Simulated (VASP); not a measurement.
# Sc6Te2Rh (P-62m) in VASP: notebook

The runs below take Sc6Te2Rh through single point, with r2SCAN.

Everything below comes from runs of VASP 6.6.1. Logs are shortened: lines on timing, memory, paths and dates and some standing lists are left out, and cuts for length are marked.

## (1) The cell of the first run

The structure is hexagonal, space group P-62m (No. 189). Conventional cell: a = 7.724 Å, b = 7.724 Å, c = 3.775 Å, α = 90.00°, β = 90.00°, γ = 120.00°. Sc (site symmetry m2m) has 2 Rh at 2.65 Å and 2 Te at 2.99 Å and 8 Sc at 3.23 to 3.40 Å within 3.5 Å. Within 4.2 Å of Sc (site symmetry m2m) lie 1 Rh at 3.03 Å and 4 Te at 3.04 Å and 12 Sc at 3.25 to 4.12 Å. Te (site symmetry -6) has 9 Sc at 2.99 to 3.04 Å and 2 Te at 3.77 Å within 3.9 Å. Rh (site symmetry -62m) has 9 Sc at 2.65 to 3.03 Å within 3.5 Å.

## (2) Single point, r2SCAN

Input file POSCAR:

```
Sc6Te2Rh
1.0
    7.7236856478      0.0000000029      0.0000000000
   -3.8618428264      6.6889079804      0.0000000000
    0.0000000000      0.0000000000      3.7748540400
Sc Te Rh
6 2 1
Direct
    0.2416706079      0.0000000000      0.0000000000
    0.7583293921      0.7583293921      0.0000000000
    0.0000000000      0.2416706079      0.0000000000
    0.6079639710      0.0000000000      0.5000000000
    0.3920360290      0.3920360290      0.5000000000
    0.0000000000      0.6079639710      0.5000000000
    0.3333333333      0.6666666667      0.0000000000
    0.6666666667      0.3333333333      0.0000000000
    0.0000000000      0.0000000000      0.5000000000
```

Input file INCAR.step1:

```
PREC     = Accurate       # precision mode
ENCUT    = 520            # plane-wave cutoff, eV
ISMEAR   = -1             # smearing method
SIGMA    = 0.1            # smearing width, eV
LREAL    = False          # projectors in reciprocal space
LASPH    = True           # aspherical terms in the spheres
NELM     = 80             # most SCF steps
NBANDS   = 56             # bands
GGA      = PE             # functional
ALGO     = Normal         # electronic algorithm
EDIFF    = 1E-4           # SCF threshold, eV
LWAVE    = True           # write WAVECAR
LCHARG   = False          # write CHGCAR
```

Input file INCAR.step2:

```
PREC     = Accurate       # precision mode
ENCUT    = 520            # plane-wave cutoff, eV
EDIFF    = 1E-6           # SCF threshold, eV
ISMEAR   = -1             # smearing method
SIGMA    = 0.1            # smearing width, eV
LREAL    = False          # projectors in reciprocal space
LASPH    = True           # aspherical terms in the spheres
NELM     = 80             # most SCF steps
ALGO     = Normal         # electronic algorithm
ISIF     = 2              # what is computed and relaxed
LWAVE    = False          # write WAVECAR
LCHARG   = False          # write CHGCAR
METAGGA  = R2SCAN         # meta-GGA
LMIXTAU  = True         
NBANDS   = 56             # bands
ISTART   = 1
```

Input file KPOINTS:

```
regular mesh
0
Gamma
  5 5 9
```

Potentials or basis: VASP PAW PBE potentials, release 64 (Sc_sv, Te, Rh_pv).

The run is started by

```
$ cat potpaw_PBE.64/Sc_sv/POTCAR potpaw_PBE.64/Te/POTCAR potpaw_PBE.64/Rh_pv/POTCAR > POTCAR
$ cp INCAR.step1 INCAR
$ mpirun -np 1 vasp_std > vasp.out
$ cp INCAR.step2 INCAR
$ mpirun -np 1 vasp_std > vasp.out
```

OUTCAR:

```text
PREC = Accurate
   ENCUT = 520
   EDIFF = 1E-6
   ISMEAR = -1
   LREAL = False
   LASPH = True
   NELM = 80
   ISIF = 2
   METAGGA = R2SCAN
   ISTART = 1

 ion  position               nearest neighbor table
   1  0.242  0.000  0.000-   9 2.65   9 2.65   7 2.99   8 2.99   3 3.23   2 3.23   5 3.25   5 3.25
                             6 3.25   6 3.25   4 3.40   4 3.40
   2  0.758  0.758  0.000-   9 2.65   9 2.65   7 2.99   8 2.99   1 3.23   3 3.23   6 3.25   6 3.25
                             4 3.25   4 3.25   5 3.40   5 3.40
   3  0.000  0.242  0.000-   9 2.65   9 2.65   8 2.99   7 2.99   1 3.23   2 3.23   5 3.25   5 3.25
                             4 3.25   4 3.25   6 3.40   6 3.40
   4  0.608  0.000  0.500-   9 3.03   8 3.04   8 3.04   7 3.04   7 3.04   2 3.25   2 3.25   3 3.25
                             3 3.25   1 3.40   1 3.40
   5  0.392  0.392  0.500-   9 3.03   8 3.04   8 3.04   7 3.04   7 3.04   3 3.25   3 3.25   1 3.25
                             1 3.25   2 3.40   2 3.40
   6  0.000  0.608  0.500-   9 3.03   7 3.04   7 3.04   8 3.04   8 3.04   2 3.25   2 3.25   1 3.25
                             1 3.25   3 3.40   3 3.40
   7  0.333  0.667  0.000-   1 2.99   3 2.99   2 2.99   6 3.04   6 3.04   4 3.04   4 3.04   5 3.04
                             5 3.04
   8  0.667  0.333  0.000-   3 2.99   1 2.99   2 2.99   4 3.04   4 3.04   6 3.04   6 3.04   5 3.04
                             5 3.04
   9  0.000  0.000  0.500-   1 2.65   1 2.65   3 2.65   3 2.65   2 2.65   2 2.65   4 3.03   6 3.03
                             5 3.03

  LATTYP: Found a hexagonal cell.
 ALAT       =     7.7236856478
 C/A-ratio  =     0.4887373998

  Lattice vectors:

 A1 = (   7.7236856478,   0.0000000029,   0.0000000000)
 A2 = (  -3.8618428264,   6.6889079804,   0.0000000000)
 A3 = (   0.0000000000,   0.0000000000,   3.7748540400)

Analysis of symmetry for initial positions (statically):
=====================================================================
 Subroutine PRICEL returns:
 Original cell was already a primitive cell.

 Routine SETGRP: Setting up the symmetry group for a
 hexagonal supercell.

 Subroutine GETGRP returns: Found 12 space group operations
 (whereof 12 operations were pure point group operations)
 out of a pool of 24 trial point group operations.

The static configuration has the point symmetry D_3h.

Analysis of symmetry for dynamics (positions and initial velocities):
=====================================================================
 Subroutine PRICEL returns:
 Original cell was already a primitive cell.

 Routine SETGRP: Setting up the symmetry group for a
 hexagonal supercell.

 Subroutine GETGRP returns: Found 12 space group operations
 (whereof 12 operations were pure point group operations)
[... 127 lines left out ...]
   NUPDOWN=      -1.0000    fix difference up-down
   EMIN   =  10.00;   EMAX   =-10.00  energy-range for DOS
   EFERMI =   0.00;   METHOD = LEGACY
   ISMEAR =    -1;   SIGMA  =   0.10  broadening in eV -4-tet -1-fermi 0-gaus
   EFERMI_NEDOS =   21; number of points for ismear=-14 and -15
   IALGO  =     38    algorithm
   IMIX   =      4    mixing-type and parameters
     AMIX     =   0.40;   BMIX     =  1.00
     AMIX_MAG =   1.60;   BMIX_MAG =  1.00
  volume/ion in A,a.u.               =      21.67       146.23
  Fermi-wavevector in a.u.,A,eV,Ry     =   1.279016  2.416989 22.257509  1.635881
  Thomas-Fermi vector in A             =   2.411525
   LORBIT       =      0    0 simple, 1 ext, 2 COOP (PROOUT), +10 PAW based schemes
   METAGGA = R2SCAN    functional components
   LHFCALC =     F    Hartree Fock is set to
   AEXX    =    0.0000 exact exchange contribution
   IVDW    =     0    specifies the selected vdW correction
   LEPSILON=     F    determine dielectric tensor
   LRPA    =     F    only Hartree local field effects (RPA)
 non-spin polarized calculation
  energy-cutoff  :      520.00
  volume of cell :      195.02
 maximum number of plane-waves:      5294
 NGX is ok and might be reduce to    60
   NGX = 29   NGY = 29   NGZ = 15

 number of electron      93.0000016 magnetization

 Free energy of the ion-electron system (eV)
  ---------------------------------------------------
  ext. energy  EPLUGINS =         0.00000000
  ---------------------------------------------------
  free energy    TOTEN  =      -151.20984852 eV

  energy without entropy =     -150.91495853  energy(sigma->0) =     -151.06240352

 E-fermi :   6.7328     XC(G=0): -11.3753

 val. band max:        6.7225336834   @ k =   0.2000   0.2000   0.3333
 cond. band min:       6.7386136862   @ k =   0.4000   0.0000   0.4444
 fundamental gap:      0.0160800028
 Fermi energy:         6.7328446043

 k-point     1 :       0.0000    0.0000    0.0000
  band No.  band energies     occupation
      1     -45.1954      2.00000
      2     -45.1920      2.00000
      3     -45.1920      2.00000
      4     -44.8110      2.00000
      5     -44.7991      2.00000
      6     -44.7991      2.00000
[... 1405 lines left out ...]
     55       8.7540      0.00000
     56       9.0309      0.00000

 [... further k-points ...]

------------------------ aborting loop because EDIFF is reached ----------------------------------------

  FORCE on cell =-STRESS in cart. coord.  units (eV):
  Direction    XX          YY          ZZ          XY          YZ          ZX
  --------------------------------------------------------------------------------------
  -------------------------------------------------------------------------------------
  Total        2.4570202      2.4570202      2.2545625      0.0000000      0.0000000      0.0000000
  in kB       20.1854921     20.1854921     18.5222138      0.0000000      0.0000000      0.0000000
  external PRESSURE =      19.6310660 kB  Pullay stress =       0.0000000 kB

 VOLUME and BASIS-vectors are now :
 -----------------------------------------------------------------------------
  energy-cutoff  :      520.00
  volume of cell :      195.02
      direct lattice vectors                 reciprocal lattice vectors
     7.723685648  0.000000003  0.000000000     0.129471867  0.074750617  0.000000000
    -3.861842826  6.688907980  0.000000000    -0.000000000  0.149501234  0.000000000
     0.000000000  0.000000000  3.774854040     0.000000000  0.000000000  0.264910905

 POSITION                                       TOTAL-FORCE (eV/Angst)
 -----------------------------------------------------------------------------------
      1.86659      0.00000      0.00000         0.030199      0.000000     -0.000000
      2.92855      5.07240      0.00000        -0.015099     -0.026153      0.000000
     -0.93329      1.61651      0.00000        -0.015099      0.026153     -0.000000
      4.69572      0.00000      1.88743        -0.002544     -0.000000      0.000000
      1.51398      2.62229      1.88743         0.001272      0.002204      0.000000
     -2.34786      4.06662      1.88743         0.001272     -0.002204     -0.000000
     -0.00000      4.45927      0.00000         0.000000     -0.000000     -0.000000
      3.86184      2.22964      0.00000         0.000000     -0.000000     -0.000000
      0.00000      0.00000      1.88743         0.000000     -0.000000     -0.000000
 -----------------------------------------------------------------------------------
    total drift:                                0.000000      0.000000      0.000000

  FREE ENERGIE OF THE ION-ELECTRON SYSTEM (eV)
  ---------------------------------------------------
  free  energy   TOTEN  =      -151.2098485155 eV

  energy  without entropy=     -150.9149585328  energy(sigma->0) =     -151.06240352
```

It took 33 min on 1 thread of Intel Xeon 8259CL, shared host; peak memory 0.51 GiB.

Results:

- Free energy: -151.2098 eV
- Pressure: 2.0 GPa
- Largest force: 0.030 eV/Å
- Band gap on the k mesh: zero (an odd number of electrons rules out a gap without spin polarisation)

Forces on the atoms (eV/Å):
```
Sc   0.030  0.000  0.000
Sc  -0.015 -0.026  0.000
Sc  -0.015  0.026  0.000
Sc  -0.003  0.000  0.000
Sc   0.001  0.002  0.000
Sc   0.001 -0.002  0.000
Te   0.000  0.000  0.000
Te   0.000  0.000  0.000
Rh   0.000  0.000  0.000
```

Levels at points of the mesh, in eV from the Fermi level:
```
           k point  band 43  band 44  band 45  band 46  band 47  band 48  band 49  band 50
(0.00, 0.00, 0.00)    -1.81    -1.09     0.18     0.18     1.00     1.00     1.11     1.17
```

Caveat: the PAW data sets were made with another functional, which shifts forces and pressure a little; spin-orbit coupling is left out, which moves the levels of the heavy elements.

## (3) Single point, r2SCAN

This run uses another cell than the first one, of 22.11 Å³/atom.

Input file POSCAR:

```
Sc6Te2Rh
1.0
    7.7758742997      0.0000000000      0.0000000000
   -3.8879371499      6.7341046802      0.0000000000
    0.0000000000      0.0000000000      3.8003605800
Sc Te Rh
6 2 1
Direct
    0.2407514500      0.0000000000      0.0000000000
    0.7592485500      0.7592485500      0.0000000000
    0.0000000000      0.2407514500      0.0000000000
    0.6087904400      0.0000000000      0.5000000000
    0.3912095600      0.3912095600      0.5000000000
    0.0000000000      0.6087904400      0.5000000000
    0.3333333333      0.6666666667      0.0000000000
    0.6666666667      0.3333333333      0.0000000000
    0.0000000000      0.0000000000      0.5000000000
```

Input file INCAR.step1:

```
ALGO = Normal
EDIFF = 1E-4
ENCUT = 520
GGA = PE
ISMEAR = -1
LASPH = T
LCHARG = F
LREAL = F
LWAVE = T
NBANDS = 56
NELM = 100
PREC = Accurate
SIGMA = 0.1
```

Input file INCAR.step2:

```
ALGO = Normal
EDIFF = 1E-7
ENCUT = 520
ISIF = 2
ISMEAR = -1
ISTART = 1
LASPH = T
LCHARG = F
LMIXTAU = T
LREAL = F
LWAVE = F
METAGGA = R2SCAN
NBANDS = 56
NELM = 100
PREC = Accurate
SIGMA = 0.1
```

Input file KPOINTS:

```
k-points
0
Gamma
  5 5 9
```

Potentials or basis: VASP PAW PBE potentials, release 64 (Sc_sv, Te, Rh_pv).

The run is started by

```
$ cat potpaw_PBE.64/Sc_sv/POTCAR potpaw_PBE.64/Te/POTCAR potpaw_PBE.64/Rh_pv/POTCAR > POTCAR
$ cp INCAR.step1 INCAR
$ mpirun -np 1 vasp_std > vasp.out
$ cp INCAR.step2 INCAR
$ mpirun -np 1 vasp_std > vasp.out
```

OUTCAR:

```text
EDIFF = 1E-7
   ENCUT = 520
   ISIF = 2
   ISMEAR = -1
   ISTART = 1
   LASPH = T
   LREAL = F
   METAGGA = R2SCAN
   NELM = 100
   PREC = Accurate

 ion  position               nearest neighbor table
   1  0.241  0.000  0.000-   9 2.67   9 2.67   7 3.02   8 3.02   2 3.24   3 3.24   6 3.27   6 3.27
                             5 3.27   5 3.27
   2  0.759  0.759  0.000-   9 2.67   9 2.67   7 3.02   8 3.02   1 3.24   3 3.24   6 3.27   6 3.27
                             4 3.27   4 3.27
   3  0.000  0.241  0.000-   9 2.67   9 2.67   8 3.02   7 3.02   2 3.24   1 3.24   4 3.27   4 3.27
                             5 3.27   5 3.27
   4  0.609  0.000  0.500-   9 3.04   8 3.06   8 3.06   7 3.06   7 3.06   3 3.27   3 3.27   2 3.27
                             2 3.27
   5  0.391  0.391  0.500-   9 3.04   8 3.06   8 3.06   7 3.06   7 3.06   3 3.27   3 3.27   1 3.27
                             1 3.27
   6  0.000  0.609  0.500-   9 3.04   7 3.06   7 3.06   8 3.06   8 3.06   1 3.27   1 3.27   2 3.27
                             2 3.27
   7  0.333  0.667  0.000-   1 3.02   3 3.02   2 3.02   6 3.06   6 3.06   4 3.06   4 3.06   5 3.06
                             5 3.06
   8  0.667  0.333  0.000-   3 3.02   1 3.02   2 3.02   4 3.06   4 3.06   6 3.06   6 3.06   5 3.06
                             5 3.06
[... 214 lines left out ...]
      6     -45.0297      2.00000
[... 1405 lines left out ...]
     55       8.5446      0.00000
     56       8.7505      0.00000

 [... further k-points ...]

------------------------ aborting loop because EDIFF is reached ----------------------------------------

  FORCE on cell =-STRESS in cart. coord.  units (eV):
  Direction    XX          YY          ZZ          XY          YZ          ZX
  --------------------------------------------------------------------------------------
  -------------------------------------------------------------------------------------
  Total        0.3715864      0.3715864      0.3462722     -0.0000000      0.0000000      0.0000000
  in kB        2.9916890      2.9916890      2.7878817     -0.0000000      0.0000000      0.0000000
  external PRESSURE =       2.9237532 kB  Pullay stress =       0.0000000 kB

 VOLUME and BASIS-vectors are now :
 -----------------------------------------------------------------------------
  energy-cutoff  :      520.00
  volume of cell :      199.00
      direct lattice vectors                 reciprocal lattice vectors
     7.775874300  0.000000000  0.000000000     0.128602902  0.074248920  0.000000000
    -3.887937150  6.734104680  0.000000000     0.000000000  0.148497840  0.000000000
     0.000000000  0.000000000  3.800360580     0.000000000  0.000000000  0.263132926

 POSITION                                       TOTAL-FORCE (eV/Angst)
 -----------------------------------------------------------------------------------
      1.87205      0.00000      0.00000         0.025238      0.000000      0.000000
      2.95191      5.11286      0.00000        -0.012619     -0.021857      0.000000
     -0.93603      1.62125      0.00000        -0.012619      0.021857      0.000000
      4.73388      0.00000      1.90018        -0.006980     -0.000000     -0.000000
      1.52100      2.63445      1.90018         0.003490      0.006045      0.000000
     -2.36694      4.09966      1.90018         0.003490     -0.006045     -0.000000
     -0.00000      4.48940      0.00000         0.000000     -0.000000      0.000000
      3.88794      2.24470      0.00000         0.000000     -0.000000      0.000000
      0.00000      0.00000      1.90018         0.000000      0.000000      0.000000
 -----------------------------------------------------------------------------------
    total drift:                               -0.000000     -0.000000     -0.000000

  FREE ENERGIE OF THE ION-ELECTRON SYSTEM (eV)
  ---------------------------------------------------
  free  energy   TOTEN  =      -151.2380505565 eV

  energy  without entropy=     -150.9381561984  energy(sigma->0) =     -151.08810338
```

OUTCAR.step1:

```text
EDIFF = 1E-4
   ENCUT = 520
   GGA = PE
   ISMEAR = -1
   LASPH = T
[... 1672 lines left out ...]
     -2.36694      4.09966      1.90018         0.021370     -0.037013      0.000000
     -0.00000      4.48940      0.00000         0.000000      0.000000     -0.000000
      3.88794      2.24470      0.00000         0.000000      0.000000     -0.000000
      0.00000      0.00000      1.90018         0.000000      0.000000     -0.000000
 -----------------------------------------------------------------------------------
    total drift:                               -0.000000     -0.000000     -0.000000

  FREE ENERGIE OF THE ION-ELECTRON SYSTEM (eV)
  ---------------------------------------------------
  free  energy   TOTEN  =       -58.3228024073 eV

  energy  without entropy=      -57.9923230731  energy(sigma->0) =      -58.15756274
```

It took 11 min on 1 thread of Intel Xeon 6975P-C (Granite Rapids), shared host; peak memory 0.5 GiB.

What came out:

| Item | Value |
| --- | --- |
| Free energy | -151.2381 eV |
| Pressure | 0.3 GPa |
| Largest force | 0.025 eV/Å |
| Band gap on the k mesh | zero (an odd number of electrons rules out a gap without spin polarisation) |

Forces in eV/Å, atoms in the order of the input:
```
Sc   0.025  0.000  0.000
Sc  -0.013 -0.022  0.000
Sc  -0.013  0.022  0.000
Sc  -0.007  0.000  0.000
Sc   0.003  0.006  0.000
Sc   0.003 -0.006  0.000
Te   0.000  0.000  0.000
Te   0.000  0.000  0.000
Rh   0.000  0.000  0.000
```

Caveat: the PAW data sets were made with another functional, which shifts forces and pressure a little; spin-orbit coupling is left out, which moves the levels of the heavy elements.
